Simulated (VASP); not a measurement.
# LuTlSe2 (R-3m) in VASP: single point with PBEsol+D3(BJ)

Aim: the single point of LuTlSe2 with PBEsol+D3(BJ).

Program: VASP 6.6.1. These are calculated values, not measurements. Logs are shortened: lines on timing, memory, paths and dates and some standing lists are left out, and cuts for length are marked.

## Step 1: The cell of the first run

Symmetry: R-3m, No. 166, trigonal system. Conventional cell: a = 4.013 Å, b = 4.013 Å, c = 22.384 Å, α = 90.00°, β = 90.00°, γ = 120.00°. Lu (site symmetry -3m) has 6 Se at 2.78 Å within 3.7 Å. Tl (site symmetry -3m) has 6 Se at 3.20 Å and 6 Tl at 4.01 Å within 4.2 Å. Se (site symmetry 3m) has 3 Lu at 2.78 Å and 3 Tl at 3.20 Å and 9 Se at 3.84 to 4.01 Å within 4.1 Å.

## Step 2: Single point, PBEsol+D3(BJ)

INCAR

```
PREC = Accurate
ENCUT = 600
EDIFF = 1E-6
ISMEAR = 0
SIGMA = 0.01
LREAL = False
LASPH = True
NELM = 120
ALGO = Normal
ISIF = 2
LWAVE = False
LCHARG = True
GGA = PS
IVDW = 12
LELF = True
LVHAR = True
NBANDS = 33
GGA_COMPAT = False
```

KPOINTS

```
Automatic mesh
0
Gamma
  3 3 3
  0.5 0.5 0.5
```

POSCAR

```
LuTlSe2
1.0
    7.8125774386     -0.0376020130     -0.0226926574
    6.8008188548      3.8453404335     -0.0226926574
    6.8008188548      1.7720548136      3.4127671681
Lu Tl Se
1 1 2
Direct
    0.0000000000      0.0000000000      0.0000000000
    0.5000000000      0.5000000000      0.5000000000
    0.7349987775      0.7349987775      0.7349987775
    0.2650012225      0.2650012225      0.2650012225
```

Potentials or basis: VASP PAW PBE potentials, release 64 (Lu, Tl_d, Se).

The run is started by

```
$ cat potpaw_PBE.64/Lu/POTCAR potpaw_PBE.64/Tl_d/POTCAR potpaw_PBE.64/Se/POTCAR > POTCAR
$ mpirun -np 1 vasp_std > vasp.out
```

OUTCAR:

```text
PREC = Accurate
   ENCUT = 600
   EDIFF = 1E-6
   ISMEAR = 0
   LREAL = False
   LASPH = True
   NELM = 120
   ISIF = 2
   GGA = PS
   IVDW = 12
 IVDW          = 12

 ion  position               nearest neighbor table
   1  0.000  0.000  0.000-   3 2.78   4 2.78   3 2.78   4 2.78   3 2.78   4 2.78
   2  0.500  0.500  0.500-   4 3.20   3 3.20   4 3.20   3 3.20   4 3.20   3 3.20
   3  0.735  0.735  0.735-   1 2.78   1 2.78   1 2.78   2 3.20   2 3.20   2 3.20
   4  0.265  0.265  0.265-   1 2.78   1 2.78   1 2.78   2 3.20   2 3.20   2 3.20

  LATTYP: Found a trigonal (rhomboedric) cell.
 ALAT       =     7.8127008839
 COS(alpha) =     0.8681082307

  Lattice vectors:

 A1 = (   7.8125774386,  -0.0376020130,  -0.0226926574)
 A2 = (   6.8008188548,   3.8453404335,  -0.0226926574)
 A3 = (   6.8008188548,   1.7720548136,   3.4127671681)

Analysis of symmetry for initial positions (statically):
=====================================================================
 Subroutine PRICEL returns:
 Original cell was already a primitive cell.

 Routine SETGRP: Setting up the symmetry group for a
 trigonal (rhombohedral) supercell.

 Subroutine GETGRP returns: Found 12 space group operations
 (whereof 12 operations were pure point group operations)
 out of a pool of 12 trial point group operations.

The static configuration has the point symmetry D_3d.

Analysis of symmetry for dynamics (positions and initial velocities):
=====================================================================
 Subroutine PRICEL returns:
 Original cell was already a primitive cell.

 Routine SETGRP: Setting up the symmetry group for a
 trigonal (rhombohedral) supercell.

 Subroutine GETGRP returns: Found 12 space group operations
 (whereof 12 operations were pure point group operations)
 out of a pool of 12 trial point group operations.

The dynamic configuration has the point symmetry D_3d.

 Subroutine INISYM returns: Found 12 space group operations
 (whereof 12 operations are pure point group operations),
 and found     1 'primitive' translations

----------------------------------------------------------------------------------------

                                     Primitive cell

  volume of cell :     104.0391

  direct lattice vectors                    reciprocal lattice vectors
     7.812577439 -0.037602013 -0.022692657     0.126524225 -0.224568878 -0.135526378
     6.800818855  3.845340434 -0.022692657     0.000846934  0.257757334 -0.135526378
     6.800818855  1.772054814  3.412767168     0.000846934  0.000220681  0.291215030
[... 70 lines left out ...]
   LREAL  =      F    real-space projection
   EDIFFG = 0.1E-04   stopping-criterion for IOM
   NSW    =      0    number of steps for IOM
   IBRION =     -1    ionic relax: 0-MD 1-quasi-New 2-CG
   NFREE  =      0    steps in history (QN), initial steepest desc. (CG)
   ISIF   =      2    stress and relaxation
   ISYM   =      2    0-nonsym 1-usesym 2-fastsym
   POTIM  = 0.5000    time-step for ionic-motion
   TEBEG  =    0.0;   TEEND  =   0.0 temperature during run
   PSTRESS=    0.0 pullay stress
   NELECT =      50.0000    total number of electrons
   NUPDOWN=      -1.0000    fix difference up-down
   EMIN   =  10.00;   EMAX   =-10.00  energy-range for DOS
   EFERMI =   0.00;   METHOD = LEGACY
   ISMEAR =     0;   SIGMA  =   0.01  broadening in eV -4-tet -1-fermi 0-gaus
   EFERMI_NEDOS =   21; number of points for ismear=-14 and -15
   IALGO  =     38    algorithm
   IMIX   =      4    mixing-type and parameters
     AMIX     =   0.40;   BMIX     =  1.00
     AMIX_MAG =   1.60;   BMIX_MAG =  1.00
  volume/ion in A,a.u.               =      26.01       175.52
  Fermi-wavevector in a.u.,A,eV,Ry     =   1.282329  2.423250 22.372966  1.644367
  Thomas-Fermi vector in A             =   2.414646
   LORBIT       =      0    0 simple, 1 ext, 2 COOP (PROOUT), +10 PAW based schemes
   GGA     = PS    functional components
   LHFCALC =     F    Hartree Fock is set to
   AEXX    =    0.0000 exact exchange contribution
   IVDW    =    12    specifies the selected vdW correction
   LEPSILON=     F    determine dielectric tensor
   LRPA    =     F    only Hartree local field effects (RPA)
 non-spin polarized calculation
 Gauss-broadening in eV      SIGMA  =   0.01
  energy-cutoff  :      600.00
  volume of cell :      104.04
 maximum number of plane-waves:      3492
 NGX is ok and might be reduce to    64
   NGX = 31   NGY = 31   NGZ = 31

 number of electron      49.9999999 magnetization

 Free energy of the ion-electron system (eV)
  ---------------------------------------------------
  ext. energy  EPLUGINS =         0.00000000
  ---------------------------------------------------
  free energy    TOTEN  =       -20.31371923 eV

  energy without entropy =      -20.31371923  energy(sigma->0) =      -20.31371923

 E-fermi :   4.5439     XC(G=0): -10.1010

 val. band max:        4.4734992655   @ k =   0.5000   0.5000   0.5000
 cond. band min:       5.2840285278   @ k =   0.5000   0.5000   0.1667
 fundamental gap:      0.8105292623
 Fermi energy:         4.5439322521

 k-point     1 :       0.1667    0.1667    0.1667
  band No.  band energies     occupation
      1     -52.2539      2.00000
      2     -23.0061      2.00000
      3     -22.8976      2.00000
      4     -22.8976      2.00000
      5      -9.4356      2.00000
      6      -8.5416      2.00000
[... 205 lines left out ...]
     32       8.2909      0.00000
     33      11.0717      0.00000

------------------------ aborting loop because EDIFF is reached ----------------------------------------

 Edisp (eV)   -1.43533

 E8    (eV) :    -0.9994

  FORCE on cell =-STRESS in cart. coord.  units (eV):
  Direction    XX          YY          ZZ          XY          YZ          ZX
  --------------------------------------------------------------------------------------
  -------------------------------------------------------------------------------------
  Total       0.14529     0.16348     0.16432    -0.00508    -0.00080    -0.00307
  in kB       2.23744     2.51751     2.53048    -0.07829    -0.01231    -0.04725
  external pressure =        2.43 kB  Pullay stress =        0.00 kB

 VOLUME and BASIS-vectors are now :
 -----------------------------------------------------------------------------
  energy-cutoff  :      600.00
  volume of cell :      104.04
      direct lattice vectors                 reciprocal lattice vectors
     7.812577439 -0.037602013 -0.022692657     0.126524225 -0.224568878 -0.135526378
     6.800818855  3.845340434 -0.022692657     0.000846934  0.257757334 -0.135526378
     6.800818855  1.772054814  3.412767168     0.000846934  0.000220681  0.291215030

 POSITION                                       TOTAL-FORCE (eV/Angst)
 -----------------------------------------------------------------------------------
      0.00000      0.00000      0.00000         0.000000     -0.000000      0.000000
     10.70711      2.78990      1.68369         0.000000     -0.000000      0.000000
     15.73942      4.10114      2.47502         0.032075      0.008358      0.005044
      5.67479      1.47865      0.89236        -0.032075     -0.008358     -0.005044
 -----------------------------------------------------------------------------------
    total drift:                               -0.000000      0.000000      0.000000

  FREE ENERGIE OF THE ION-ELECTRON SYSTEM (eV)
  ---------------------------------------------------
  free  energy   TOTEN  =       -21.7490518182 eV

  energy  without entropy=      -21.7490518182  energy(sigma->0) =      -21.74905182
```

Run time: 1.8 min. Hardware: 1 thread of Intel Xeon 8481C, shared host; peak memory 0.52 GiB.

What came out:

- Free energy: -21.7491 eV
- Pressure: 0.2 GPa
- Largest force: 0.034 eV/Å
- Band gap on the k mesh: 0.81 eV (least direct gap 1.42 eV)
- Dispersion energy per atom: -0.359 eV

Forces on the atoms (eV/Å):
```
Lu   0.000  0.000  0.000
Tl   0.000  0.000  0.000
Se   0.032  0.008  0.005
Se  -0.032 -0.008 -0.005
```

Caveat: the k points lie up to 0.61 Å⁻¹ apart; the PAW data sets were made with another functional, which shifts forces and pressure a little; spin-orbit coupling is left out, which moves the levels of the heavy elements; a shifted mesh leaves out Γ, where band edges can lie.
